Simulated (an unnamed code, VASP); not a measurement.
# Si13Ge24O34 (amorphous SiO2 against Ge(100), 9.0 A): VASP beside the unnamed code

Aim: how closely do two programs agree when they are given the same cell, functional and k mesh? Of the first pair: The structure shown is the start of the unnamed-code relaxation below; VASP solves that cell, so the two are compared at the walk's first step.

Program: the unnamed code. Level of theory: plane waves, with VASP 6.6.1 beside it; PBE. Results are calculated unless marked as measured.

## (1) Set-up

The cell holds 142 atoms: 48 Ge, 26 Si and 68 O. Its edges and angles: a = 11.440 Å, b = 11.440 Å, c = 19.099 Å, α = 90.0°, β = 90.0°, γ = 90.0°. It derives from Ge (6 planes of diamond Ge(100)). A slab of 6 planes of diamond Ge(100) (starting lattice constant a = 5.72 A), 11.44 x 11.44 A in plane. 94 atoms (26 Si, 68 O) packed at random between the slab and its periodic image at 2.2 g/cm^3 (a layer of 10.5 A) and pushed apart as soft spheres. Langevin MD at fixed cell with the MACE-MP-0b2 small potential (Batatia et al., arXiv:2401.00096), steps of 1.5 fs: 0.63 ps at 3200 K with the crystal held, 3200 to 600 K in 1.8 ps with the crystal held, 600 to 300 K in 0.9 ps with its inner planes held; soft walls kept the melt out of the crystal while it was held. Then all atoms and the cell's height relaxed. The structure's axis is c.

## (2) the unnamed code: relaxation, PBE

The unnamed code runs on its default PAW (the set named soft_2) files.

The two programs are compared at the cell with which this relaxation starts, whose forces are those of its first step.

input.yaml reads:

```yaml
crystal:
  lattice:
    - [11.44, 0.0, 0.0]
    - [0.0, 11.44, 0.0]
    - [0.0, 0.0, 19.09888]
  atoms:
    - { symbol: Ge, position: [0.01546, 0.00397, 0.25898] }
    - { symbol: Ge, position: [0.19579, 0.15919, 0.04064] }
    - { symbol: Ge, position: [0.99189, 0.2493, 0.1056] }
    - { symbol: Ge, position: [0.12607, 0.37882, 0.17812] }
    - { symbol: Ge, position: [0.27261, 0.00216, 0.12268] }
    - { symbol: Ge, position: [0.37811, 0.12537, 0.2086] }
    - { symbol: Ge, position: [0.24945, 0.27101, 0.26832] }
    - { symbol: Ge, position: [0.35695, 0.42347, 0.01057] }
    - { symbol: Ge, position: [0.12709, 0.13718, 0.3393] }
    - { symbol: Ge, position: [0.9271, 0.19049, 0.39786] }
    - { symbol: Ge, position: [0.23359, 0.01508, 0.42501] }
    - { symbol: Ge, position: [0.37781, 0.38566, 0.35331] }
    - { symbol: Ge, position: [0.00532, 0.48577, 0.26426] }
    - { symbol: Ge, position: [0.10367, 0.6356, 0.02235] }
    - { symbol: Ge, position: [0.99355, 0.7446, 0.11176] }
    - { symbol: Ge, position: [0.12645, 0.8746, 0.18094] }
    - { symbol: Ge, position: [0.23736, 0.52309, 0.10322] }
    - { symbol: Ge, position: [0.3648, 0.63557, 0.18588] }
    - { symbol: Ge, position: [0.24011, 0.75537, 0.2662] }
    - { symbol: Ge, position: [0.44629, 0.93644, 0.05002] }
    - { symbol: Ge, position: [0.13089, 0.61271, 0.34004] }
    - { symbol: Ge, position: [0.00451, 0.7256, 0.42712] }
    - { symbol: Ge, position: [0.24879, 0.55053, 0.47564] }
    - { symbol: Ge, position: [0.35287, 0.87148, 0.35511] }
    - { symbol: Ge, position: [0.49421, 0.98649, 0.28159] }
    - { symbol: Ge, position: [0.61268, 0.1033, 0.04043] }
    - { symbol: Ge, position: [0.47478, 0.23703, 0.11253] }
    - { symbol: Ge, position: [0.60075, 0.37061, 0.19256] }
    - { symbol: Ge, position: [0.73809, 0.99382, 0.12858] }
    - { symbol: Ge, position: [0.87466, 0.12564, 0.19131] }
[... 106 atom lines left out ...]
    - { symbol: O, position: [0.48009, 0.73846, 0.64156] }
    - { symbol: O, position: [0.90276, 0.67337, 0.73713] }
    - { symbol: O, position: [0.60851, 0.91273, 0.85421] }
    - { symbol: O, position: [0.46152, 0.8987, 0.74118] }
    - { symbol: O, position: [0.6502, 0.51783, 0.40477] }
    - { symbol: O, position: [0.23394, 0.39301, 0.50108] }
kpoints:
  mp_grid: { grid: [1, 1, 1] }
hamiltonian:
  xc: pbe
scf:
  occupations: { method: fermi_dirac, width: 0.025 }
output:
  forces: true
relax:
  f_tol: 0.08
  max_steps: 90
  cell: { fix: [a, b, alpha, beta, gamma] }
```

Run with:

```sh
> dft run input.yaml --threads 8 --pin off --max-ram 15872MiB --backend cpu --events-out ev --progress --plain --runs-dir out
```

Numbers of over 12 decimals in the logs are rounded to 6 here.

What it wrote:

```text
Engine: dft, aarch64-unknown-linux-gnu
Pseudopotentials: kind: paw
Pseudopotential: Ge, paw, valence charge 14, recommended cutoff 420 eV (normal), Ge.paw
Pseudopotential: Si, paw, valence charge 4, recommended cutoff 420 eV (normal), Si.paw
Pseudopotential: O, paw, valence charge 6, recommended cutoff 420 eV (normal), O.paw
Functional definition: PBE
  parameter kappa = 0.804
  parameter beta = 0.066725
  exchange = pbe_x(kappa = kappa, mu = beta*pi^2/3)
  correlation = pbe_c(beta = beta)
Crystal: 142 atoms, lattice volume = 2499.539 Å³
Basis set: ecut = 420 eV, 48759 PW (Γ), exchange–correlation on 160×160×256 points (8 copies of the dense FFT grid, shifted against one another)
Bands: 734, of which v1, the nominal top of the filled ones, is band 592 counted from 1 (591 counted from 0)
Symmetry: 1 space group operations
Space group: P1 (ITA 1), of the structure as read, at distance tolerance 1.4e-4 Å
k-points: 1
Non-local potential: Ge, projectors of the file, l = 0: 2, l = 1: 2, l = 2: 3, l = 3: 1
Non-local potential: Si, projectors of the file, l = 0: 2, l = 1: 2, l = 2: 2
Non-local potential: O, projectors of the file, l = 0: 2, l = 1: 2, l = 2: 1
PAW form: soft (Blöchl's): semilocal exchange-correlation on the pseudo side does not see the compensation charge
PAW one-centre angular grid: Ge, 590 points (default); XC on 64 Gauss nodes
PAW one-centre angular grid: Si, 110 points (default); XC on 64 Gauss nodes
PAW one-centre angular grid: O, 110 points (default); XC on 64 Gauss nodes
Initial density: superposition of atomic densities (neutral atoms: chi_scale 0, normalization atom), corrected by the library's trained network
Initial wavefunctions: pseudopotential atomic-orbital guess
Functional: x = pbe(κ = 0.804, μ = 0.219515), c = pbe(β = 0.066725)
SCF iter   1: F=—  HF=-261332.844960 eV  |F-HF|=—  |Δ(HF+E_count)|=         —  Δρ=6.81e-3  dr2=3.05e0  ethr=1.77e-3  ⟨swp⟩=5.0  Hψ=2684  notcnv=0  defer=101
preconditioner: auto → LDOS  [insulator: Δε(μ)=0.158 eV  Ē_g=19.404 eV  σ=0.025 eV  W_gap=0.92  n_scr=610 (ndim 8)  ℏωp=25.6 eV  f_vac=0.172  D(μ)=7.68/eV (n_scr^D=16)  ε∞_Penn≈2.7  β→1.0]
SCF iter   2: F=—  HF=-261334.041728 eV  |F-HF|=—  |Δ(HF+E_count)|=    1.20e0  Δρ=1.97e-2  dr2=2.14e1  ethr=2.57e-4  ⟨swp⟩=3.0  Hψ=1207  notcnv=0  defer=132  recentre
SCF iter   3: F=—  HF=-261332.659343 eV  |F-HF|=—  |Δ(HF+E_count)|=    1.38e0  Δρ=6.45e-3  dr2=2.39e0  ethr=2.57e-4  ⟨swp⟩=2.0  Hψ=964  notcnv=0  defer=132
SCF iter   4: F=—  HF=-261332.483255 eV  |F-HF|=—  |Δ(HF+E_count)|=   1.76e-1  Δρ=2.94e-3  dr2=4.45e-1  ethr=2.02e-4  ⟨swp⟩=1.0  Hψ=845  notcnv=0  defer=133
SCF iter   5: F=—  HF=-261332.499016 eV  |F-HF|=—  |Δ(HF+E_count)|=   1.58e-2  Δρ=4.86e-3  dr2=1.19e0  ethr=3.76e-5  ⟨swp⟩=2.0  Hψ=612  notcnv=0  defer=134  recentre
SCF iter   6: F=—  HF=-261332.491340 eV  |F-HF|=—  |Δ(HF+E_count)|=   7.68e-3  Δρ=4.87e-3  dr2=1.25e0  ethr=3.76e-5  ⟨swp⟩=1.0  Hψ=600  notcnv=0  defer=134
SCF iter   7: F=—  HF=-261332.486736 eV  |F-HF|=—  |Δ(HF+E_count)|=   4.60e-3  Δρ=2.63e-3  dr2=3.55e-1  ethr=3.76e-5  ⟨swp⟩=2.0  Hψ=847  notcnv=0  defer=132
SCF iter   8: F=—  HF=-261332.483621 eV  |F-HF|=—  |Δ(HF+E_count)|=   3.11e-3  Δρ=4.63e-4  dr2=1.15e-2  ethr=3.00e-5  ⟨swp⟩=1.0  Hψ=602  notcnv=0  defer=132
SCF iter   9: F=—  HF=-261332.483923 eV  |F-HF|=—  |Δ(HF+E_count)|=   3.01e-4  Δρ=1.06e-3  dr2=6.07e-2  ethr=9.75e-7  ⟨swp⟩=1.0  Hψ=602  notcnv=0  defer=132
SCF iter  10: F=—  HF=-261332.483506 eV  |F-HF|=—  |Δ(HF+E_count)|=   4.17e-4  Δρ=3.09e-4  dr2=5.00e-3  ethr=9.75e-7  ⟨swp⟩=1.0  Hψ=602  notcnv=0  defer=132
SCF iter  11: F=—  HF=-261332.483467 eV  |F-HF|=—  |Δ(HF+E_count)|=   3.91e-5  Δρ=1.21e-4  dr2=4.14e-4  ethr=4.22e-7  ⟨swp⟩=1.0  Hψ=602  notcnv=0  defer=132
SCF iter  12: F=—  HF=-261332.483481 eV  |F-HF|=—  |Δ(HF+E_count)|=   1.43e-5  Δρ=9.92e-5  dr2=2.55e-4  ethr=3.49e-8  ⟨swp⟩=2.0  Hψ=603  notcnv=0  defer=132
SCF iter  13: F=—  HF=-261332.483495 eV  |F-HF|=—  |Δ(HF+E_count)|=   1.40e-5  Δρ=9.00e-5  dr2=2.01e-4  ethr=2.16e-8  ⟨swp⟩=2.0  Hψ=812  notcnv=0  defer=132
SCF iter  14: F=—  HF=-261332.483468 eV  |F-HF|=—  |Δ(HF+E_count)|=   2.74e-5  Δρ=7.31e-5  dr2=1.35e-4  ethr=1.70e-8  ⟨swp⟩=2.0  Hψ=782  notcnv=0  defer=132
SCF iter  15: F=—  HF=-261332.483455 eV  |F-HF|=—  |Δ(HF+E_count)|=   1.32e-5  Δρ=5.81e-5  dr2=1.08e-4  ethr=1.14e-8  ⟨swp⟩=2.0  Hψ=955  notcnv=0  defer=132
SCF iter  16: F=—  HF=-261332.483470 eV  |F-HF|=—  |Δ(HF+E_count)|=   1.57e-5  Δρ=3.48e-5  dr2=4.30e-5  ethr=9.15e-9  ⟨swp⟩=2.0  Hψ=954  notcnv=0  defer=132
SCF iter  17: F=—  HF=-261332.482533 eV  |F-HF|=—  |Δ(HF+E_count)|=   9.37e-4  Δρ=1.83e-5  dr2=1.21e-5  ethr=3.63e-9  ⟨swp⟩=2.0  Hψ=955  notcnv=0  defer=132
SCF iter  18: F=—  HF=-261332.482532 eV  |F-HF|=—  |Δ(HF+E_count)|=   1.17e-6  Δρ=9.81e-6  dr2=4.51e-6  ethr=1.03e-9  ⟨swp⟩=2.0  Hψ=955  notcnv=0  defer=132
[...]
- { symbol: Ge, position: [0.863522, 0.358288, 0.330170] }
    - { symbol: Ge, position: [0.474656, 0.515146, 0.264368] }
    - { symbol: Ge, position: [0.605862, 0.589821, 0.042299] }
    - { symbol: Ge, position: [0.503251, 0.756898, 0.109508] }
    - { symbol: Ge, position: [0.616474, 0.863010, 0.205703] }
    - { symbol: Ge, position: [0.738692, 0.487553, 0.125248] }
    - { symbol: Ge, position: [0.873815, 0.620126, 0.189921] }
    - { symbol: Ge, position: [0.756331, 0.740827, 0.273569] }
    - { symbol: Ge, position: [0.776921, 0.820375, 0.047254] }
    - { symbol: Ge, position: [0.606198, 0.634390, 0.343251] }
    - { symbol: Ge, position: [0.490187, 0.771482, 0.422663] }
    - { symbol: Ge, position: [0.793094, 0.487454, 0.426716] }
    - { symbol: Ge, position: [0.919350, 0.848762, 0.331234] }
    - { symbol: Si, position: [0.324089, 0.989064, 0.907710] }
    - { symbol: Si, position: [0.700963, 0.990773, 0.902032] }
    - { symbol: Si, position: [0.531413, 0.567724, 0.808434] }
    - { symbol: Si, position: [0.041138, 0.217737, 0.919210] }
    - { symbol: Si, position: [0.498739, 0.468927, 0.651240] }
    - { symbol: Si, position: [0.689871, 0.00639325, 0.672331] }
    - { symbol: Si, position: [0.492759, 0.209189, 0.676150] }
    - { symbol: Si, position: [0.00903624, 0.485503, 0.885055] }
    - { symbol: Si, position: [0.409033, 0.075809, 0.559684] }
    - { symbol: Si, position: [0.882706, 0.322477, 0.538638] }
    - { symbol: Si, position: [0.143488, 0.896860, 0.680158] }
    - { symbol: Si, position: [0.676203, 0.881068, 0.521075] }
    - { symbol: Si, position: [0.539679, 0.678928, 0.569150] }
    - { symbol: Si, position: [0.238273, 0.479934, 0.681988] }
    - { symbol: Si, position: [0.291617, 0.448438, 0.841718] }
    - { symbol: Si, position: [0.075403, 0.675750, 0.738307] }
    - { symbol: Si, position: [0.915649, 0.997485, 0.912705] }
    - { symbol: Si, position: [0.907727, 0.151584, 0.655593] }
    - { symbol: Si, position: [0.407196, 0.857274, 0.664955] }
    - { symbol: Si, position: [0.739031, 0.508134, 0.908623] }
    - { symbol: Si, position: [0.129970, 0.819038, 0.880879] }
    - { symbol: Si, position: [0.135943, 0.336640, 0.560541] }
    - { symbol: Si, position: [0.106835, 0.127381, 0.764192] }
    - { symbol: Si, position: [0.082680, 0.060023, 0.557006] }
    - { symbol: Si, position: [0.583057, 0.845058, 0.780128] }
    - { symbol: Si, position: [0.351021, 0.203871, 0.811256] }
    - { symbol: O, position: [0.384212, 0.085765, 0.855464] }
    - { symbol: O, position: [0.893742, 0.209325, 0.486565] }
    - { symbol: O, position: [0.792099, 0.913772, 0.475075] }
    - { symbol: O, position: [0.270939, 0.427053, 0.757989] }
    - { symbol: O, position: [0.311022, 0.070374, 0.497628] }
    - { symbol: O, position: [0.866246, 0.531634, 0.875603] }
    - { symbol: O, position: [0.563322, 0.894883, 0.466066] }
    - { symbol: O, position: [0.587863, 0.104584, 0.681036] }
    - { symbol: O, position: [0.568866, 0.544916, 0.591900] }
    - { symbol: O, position: [0.781348, 0.411603, 0.510558] }
    - { symbol: O, position: [0.383075, 0.167022, 0.625519] }
    - { symbol: O, position: [0.743015, 0.208157, 0.053567] }
    - { symbol: O, position: [0.565201, 0.707393, 0.800075] }
    - { symbol: O, position: [0.335890, 0.314663, 0.866717] }
    - { symbol: O, position: [0.692337, 0.612478, 0.963480] }
    - { symbol: O, position: [0.807782, 0.076146, 0.694913] }
    - { symbol: O, position: [0.011250, 0.900834, 0.891835] }
    - { symbol: O, position: [0.627567, 0.078705, 0.951200] }
    - { symbol: O, position: [0.456257, 0.235369, 0.757410] }
    - { symbol: O, position: [0.959879, 0.112528, 0.957571] }
    - { symbol: O, position: [0.116668, 0.732348, 0.814163] }
    - { symbol: O, position: [0.423903, 0.949176, 0.599296] }
    - { symbol: O, position: [0.452623, 0.680419, 0.499064] }
    - { symbol: O, position: [0.506230, 0.467735, 0.019553] }
[...]
- { symbol: O, position: [0.048074, 0.790397, 0.686780] }
    - { symbol: O, position: [0.154915, 0.750456, 0.955380] }
    - { symbol: O, position: [0.472116, 0.738864, 0.636702] }
    - { symbol: O, position: [0.956277, 0.594329, 0.752453] }
    - { symbol: O, position: [0.616455, 0.908231, 0.855700] }
    - { symbol: O, position: [0.463687, 0.893150, 0.742017] }
    - { symbol: O, position: [0.643598, 0.520567, 0.406891] }
    - { symbol: O, position: [0.230329, 0.388104, 0.502929] }
```

It took 19 min on 8 threads of Arm Neoverse V2, shared host; peak memory 4.4 GiB.

## (3) VASP: single point, PBE, start cell, pair 1

The same cell, functional, mesh and smearing now go to VASP, with its own data sets.

Lines of VASP's logs that name or quote its potential files are left out.

INCAR reads:

```
SYSTEM = Si13Ge24O34
PREC = Accurate
ENCUT = 520
EDIFF = 1E-06
NELM = 120
ISMEAR = -1
SIGMA = 0.025
LREAL = Auto
ALGO = Normal
GGA = PE
NBANDS = 691
LORBIT = 11
LWAVE = .FALSE.
LCHARG = .FALSE.
ISIF = 2
LASPH = .TRUE.
GGA_COMPAT = .FALSE.
EFERMI = MIDGAP
```

POSCAR reads:

```
Si13Ge24O34
1.0
   11.4400000000      0.0000000000      0.0000000000
    0.0000000000     11.4400000000      0.0000000000
    0.0000000000      0.0000000000     19.0988800000
Ge Si O
48 26 68
Direct
    0.0154632867      0.0039685315      0.2589785370
    0.1957867133      0.1591870629      0.0406411266
    0.9918881119      0.2493006993      0.1055978152
    0.1260664336      0.3788199301      0.1781203924
    0.2726136364      0.0021590909      0.1226825866
    0.3781118881      0.1253671329      0.2085986194
    0.2494493007      0.2710139860      0.2683193988
    0.3569493007      0.4234702797      0.0105713005
    0.1270891608      0.1371765734      0.3392973829
    0.9270979021      0.1904895105      0.3978610264
    0.2335926573      0.0150786713      0.4250092152
    0.3778059441      0.3856643357      0.3533086757
    0.0053234266      0.4857692308      0.2642615693
    0.1036713287      0.6356031469      0.0223520960
    0.9935489510      0.7445979021      0.1117604802
    0.1264510490      0.8745979021      0.1809425474
    0.2373601399      0.5230944056      0.1032207124
    0.3647989510      0.6355681818      0.1858800097
    0.2401136364      0.7553671329      0.2661988556
    0.4462937063      0.9364423077      0.0500186398
    0.1308916084      0.6127097902      0.3400408820
    0.0045104895      0.7256031469      0.4271192866
    0.2487937063      0.5505332168      0.4756404564
    0.3528671329      0.8714772727      0.3551098284
    0.4942132867      0.9864860140      0.2815924285
    0.6126835664      0.1033041958      0.0404316902
    0.4747814685      0.2370279720      0.1125301588
    0.6007517483      0.3706118881      0.1925610298
    0.7380944056      0.9938199301      0.1285782203
    0.8746590909      0.1256381119      0.1913096475
[... 106 atom lines left out ...]
    0.4800874126      0.7384615385      0.6415611806
    0.9027622378      0.6733741259      0.7371322297
    0.6085139860      0.9127272727      0.8542123936
    0.4615209790      0.8986975524      0.7411795875
    0.6502010490      0.5178321678      0.4047724264
    0.2339423077      0.3930069930      0.5010817388
```

KPOINTS reads:

```
Automatic mesh
0
Gamma
1 1 1
0 0 0
```

PAW data sets: Ge_d, Si and O (PBE family, release 64).

Run with:

```sh
> export OMP_NUM_THREADS=3
> mpirun -np 1 vasp_gam
```

What it wrote:

```text
[banner, memory and clock lines left out]
running    1 mpi-ranks, on    1 nodes
[...]
Offloading initialized ...    1 GPUs detected
[...]
LDA part: xc-table for (Slater+PW92), standard interpolation
 POSCAR, INCAR and KPOINTS ok, starting setup
[...]
entering main loop
       N       E                     dE             d eps       ncg     rms          rms(c)
DAV:   1     0.376599484601E+05    0.37660E+05   -0.38120E+05  1526   0.429E+03
DAV:   2     0.813504507375E+04   -0.29525E+05   -0.28430E+05  1382   0.112E+03
DAV:   3     0.301694691758E+03   -0.78334E+04   -0.74324E+04  1502   0.374E+02
DAV:   4    -0.947930546558E+03   -0.12496E+04   -0.12114E+04  1673   0.160E+02
[...]
DAV:  24    -0.921001897222E+03    0.89323E-05   -0.17361E-05  1468   0.142E-02    0.360E-02
DAV:  25    -0.921001900474E+03   -0.32512E-05   -0.12296E-05  1316   0.114E-02    0.142E-02
DAV:  26    -0.921001901074E+03   -0.60041E-06   -0.28585E-06  1100   0.834E-03
   1 F= -.92100190E+03 E0= -.92096162E+03  d E =-.805542E-01
```

[end of part 1 of 2]

[Lines on the potential files, build, host, timing and source positions are cut from VASP's logs without a mark.]

[Logs are printed without paths, hosts, clocks, repeated set-up lines and the standing remarks that a program may print on its own settings, such as how far it seeks lower states.]

[Hosts, paths, dates, database ids (printed as entryN), source tags and the programs' standing remarks are cut or masked in the printed files.]

[VASP runs that did not converge can be left out without a line of their own.]
